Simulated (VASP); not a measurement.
# KScO3 (Pm-3m) in VASP: further runs, part 2 of 3

VASP 6.6.1. Earlier steps stand in the parts before.

### 3 Wannier functions by SCDM, PBE (atoms moved at random, drawn with an rms of 0.15 Å)

The input, POSCAR:

```
KScO3
1.0
    4.2106570000      0.0000000000      0.0000000000
    0.0000000000      4.2106570000      0.0000000000
    0.0000000000      0.0000000000      4.2106570000
Sc K O
1 1 3
Direct
    0.5075650000      0.5040110000      0.5064810000
   -0.0157270000      0.0000950000      0.0168770000
    0.0177510000      0.5183000000      0.5252170000
    0.5103490000      0.0130950000      0.4786330000
    0.4891620000      0.5343350000     -0.0146930000
```

The input, INCAR.step1:

```
SYSTEM = KScO3
PREC = Accurate
ENCUT = 300
EDIFF = 1E-6
ISMEAR = -1
SIGMA = 0.05
LREAL = .FALSE.
LASPH = .TRUE.
NELM = 80
ALGO = Fast
ISIF = 2
LWAVE = .TRUE.
LCHARG = .TRUE.
GGA = PE
NELECT = 38.02
```

The input, INCAR.step2:

```
SYSTEM = KScO3
PREC = Accurate
ENCUT = 300
EDIFF = 1E-6
ISMEAR = -1
SIGMA = 0.05
LREAL = .FALSE.
LASPH = .TRUE.
NELM = 80
ALGO = Fast
ISIF = 2
LWAVE = .FALSE.
LCHARG = .FALSE.
GGA = PE
NELECT = 38.02
ISTART = 1
ICHARG = 11
ISYM = -1
NUM_WANN = 22
LSCDM = .TRUE.
NBANDS = 31
CUTOFF_TYPE = erfc
CUTOFF_MU = 2.7945
CUTOFF_SIGMA = 2.0
```

The input, KPOINTS:

```
regular mesh
0
G
  3 3 3
  0 0 0
```

The input, KPOINTS_OPT:

```
path GXMGRX,MR
12
line-mode
reciprocal
 0.0000000000  0.0000000000  0.0000000000  G
 0.0000000000  0.5000000000  0.0000000000  X

 0.0000000000  0.5000000000  0.0000000000  X
 0.5000000000  0.5000000000  0.0000000000  M

 0.5000000000  0.5000000000  0.0000000000  M
 0.0000000000  0.0000000000  0.0000000000  G

 0.0000000000  0.0000000000  0.0000000000  G
 0.5000000000  0.5000000000  0.5000000000  R

 0.5000000000  0.5000000000  0.5000000000  R
 0.0000000000  0.5000000000  0.0000000000  X

 0.5000000000  0.5000000000  0.0000000000  M
 0.5000000000  0.5000000000  0.5000000000  R
```

The input, KPOINTS_WAN:

```
path GXMGRX,MR
12
line-mode
reciprocal
 0.0000000000  0.0000000000  0.0000000000  G
 0.0000000000  0.5000000000  0.0000000000  X

 0.0000000000  0.5000000000  0.0000000000  X
 0.5000000000  0.5000000000  0.0000000000  M

 0.5000000000  0.5000000000  0.0000000000  M
 0.0000000000  0.0000000000  0.0000000000  G

 0.0000000000  0.0000000000  0.0000000000  G
 0.5000000000  0.5000000000  0.5000000000  R

 0.5000000000  0.5000000000  0.5000000000  R
 0.0000000000  0.5000000000  0.0000000000  X

 0.5000000000  0.5000000000  0.0000000000  M
 0.5000000000  0.5000000000  0.5000000000  R
```

Potentials or basis: VASP PAW PBE potentials, release 64 (Sc_sv, K_sv, O).

Started as:

```console
> cat potpaw_PBE.64/Sc_sv/POTCAR potpaw_PBE.64/K_sv/POTCAR potpaw_PBE.64/O/POTCAR > POTCAR
> cp INCAR.step1 INCAR
> mpirun -np 1 vasp_std > vasp.out
> cp INCAR.step2 INCAR
> mpirun -np 1 vasp_std > vasp.out
```

OUTCAR:

```text
SYSTEM = KScO3
   PREC = Accurate
   ENCUT = 300
   EDIFF = 1E-6
   ISMEAR = -1
   LREAL = .FALSE.
   LASPH = .TRUE.
   NELM = 80
   ISIF = 2
   GGA = PE
   NELECT = 38.02
   ISTART = 1
   ICHARG = 11
   ISYM = -1

 ion  position               nearest neighbor table
   1  0.508  0.504  0.506-   5 2.02   3 2.06   4 2.07   4 2.15   3 2.15   5 2.20   2 3.56   2 3.58
                             2 3.61
   2  0.984  0.000  0.017-   4 2.79   5 2.87   1 3.56   1 3.58   1 3.61
   3  0.018  0.518  0.525-   1 2.06   1 2.15
   4  0.510  0.013  0.479-   1 2.07   1 2.15   2 2.79
   5  0.489  0.534  0.985-   1 2.02   1 2.20   2 2.87

IMPORTANT INFORMATION: All symmetrisations will be switched off!
NOSYMM: (Re-)initialisation of all symmetry stuff for point group C_1.

----------------------------------------------------------------------------------------

                                     Primitive cell

  volume of cell :      74.6534

  direct lattice vectors                    reciprocal lattice vectors
     4.210657000  0.000000000  0.000000000     0.237492629  0.000000000  0.000000000
     0.000000000  4.210657000  0.000000000     0.000000000  0.237492629  0.000000000
     0.000000000  0.000000000  4.210657000     0.000000000  0.000000000  0.237492629

  length of vectors
     4.210657000  4.210657000  4.210657000     0.237492629  0.237492629  0.237492629

  position of ions in fractional coordinates (direct lattice)
     0.507565000  0.504011000  0.506481000
     0.984273000  0.000095000  0.016877000
     0.017751000  0.518300000  0.525217000
     0.510349000  0.013095000  0.478633000
     0.489162000  0.534335000  0.985307000

  ion indices of the primitive-cell ions
   primitive index   ion index
                 1           1
                 2           2
                 3           3
                 4           4
                 5           5

[... 88 lines left out ...]
   IALGO  =     68    algorithm
   IMIX   =      4    mixing-type and parameters
     AMIX     =   0.40;   BMIX     =  1.00
     AMIX_MAG =   1.60;   BMIX_MAG =  1.00
  volume/ion in A,a.u.               =      14.93       100.76
  Fermi-wavevector in a.u.,A,eV,Ry     =   1.307361  2.470555 23.254995  1.709194
  Thomas-Fermi vector in A             =   2.438101
   LORBIT       =      0    0 simple, 1 ext, 2 COOP (PROOUT), +10 PAW based schemes
   GGA     = PE    functional components
   LHFCALC =     F    Hartree Fock is set to
   AEXX    =    0.0000 exact exchange contribution
   IVDW    =     0    specifies the selected vdW correction
   LEPSILON=     F    determine dielectric tensor
   LRPA    =     F    only Hartree local field effects (RPA)
 non-spin polarized calculation
 RMM-DIIS sequential band-by-band and
  energy-cutoff  :      300.00
  volume of cell :       74.65
 maximum number of plane-waves:       895

 number of electron      38.0199978 magnetization

 Free energy of the ion-electron system (eV)
  ---------------------------------------------------
  ext. energy  EPLUGINS =         0.00000000
  ---------------------------------------------------
  free energy    TOTEN  =       -31.81589651 eV

  energy without entropy =      -31.71593183  energy(sigma->0) =      -31.76591417

 E-fermi :  -0.2055     XC(G=0):  -9.6679

 val. band max:       -0.2133721952   @ k =   0.3333   0.3333   0.3333
 cond. band min:      -0.1831154639   @ k =   0.0000   0.0000   0.0000
 fundamental gap:      0.0302567313
 Fermi energy:        -0.2054683068

 k-point     1 :       0.0000    0.0000    0.0000
  band No.  band energies     occupation
      1     -46.7578      2.00000
      2     -27.2626      2.00000
      3     -25.4746      2.00000
      4     -25.4567      2.00000
      5     -25.4461      2.00000
      6     -16.4465      2.00000
[... 805 lines left out ...]
     30      11.0744      0.00000
     31      15.6550      0.00000

 [... further k-points ...]

------------------------ aborting loop because EDIFF is reached ----------------------------------------

  FORCE on cell =-STRESS in cart. coord.  units (eV):
  Direction    XX          YY          ZZ          XY          YZ          ZX
  --------------------------------------------------------------------------------------
  -------------------------------------------------------------------------------------
  Total      -14.2294726    -14.3811351    -13.9768938      0.0298131      0.1011417     -0.2047026
  in kB     -305.3864680   -308.6413801   -299.9657372      0.6398358      2.1706566     -4.3932334
  external PRESSURE =    -304.6645284 kB  Pullay stress =       0.0000000 kB

 VOLUME and BASIS-vectors are now :
 -----------------------------------------------------------------------------
  energy-cutoff  :      300.00
  volume of cell :       74.65
      direct lattice vectors                 reciprocal lattice vectors
     4.210657000  0.000000000  0.000000000     0.237492629  0.000000000  0.000000000
     0.000000000  4.210657000  0.000000000     0.000000000  0.237492629  0.000000000
     0.000000000  0.000000000  4.210657000     0.000000000  0.000000000  0.237492629

 POSITION                                       TOTAL-FORCE (eV/Angst)
 -----------------------------------------------------------------------------------
      2.13718      2.12222      2.13262         0.090945      0.441939     -0.574211
      4.14444      0.00040      0.07106         0.226094      0.092265     -0.144838
      0.07474      2.18238      2.21151        -0.532663     -0.150854     -0.257442
      2.14890      0.05514      2.01536         0.020801     -0.115714      0.159309
      2.05969      2.24990      4.14879         0.194823     -0.267636      0.817182
 -----------------------------------------------------------------------------------
    total drift:                                0.000631      0.001954     -0.003273

  FREE ENERGIE OF THE ION-ELECTRON SYSTEM (eV)
  ---------------------------------------------------
  free  energy   TOTEN  =       -31.8158965095 eV

  energy  without entropy=      -31.7159318286  energy(sigma->0) =      -31.76591417
```

It took 92 s on 1 thread of Intel Xeon Platinum 8488C (Sapphire Rapids), shared host; peak memory 0.17 GiB.

The run converged, but a check on its numbers failed (symmetry, net force, bounds or a known fault of this set-up), so they aren't taken as properties of the crystal.

Caveat: the k mesh is coarse (spacing up to 0.50 Å⁻¹), so the values aren't converged; the cell is charged against a uniform background, so pressure and absolute levels hang on convention; the cutoff lies under the usual one of these potentials, so the numbers hold a large basis-set error.

[end of part 2 of 3]
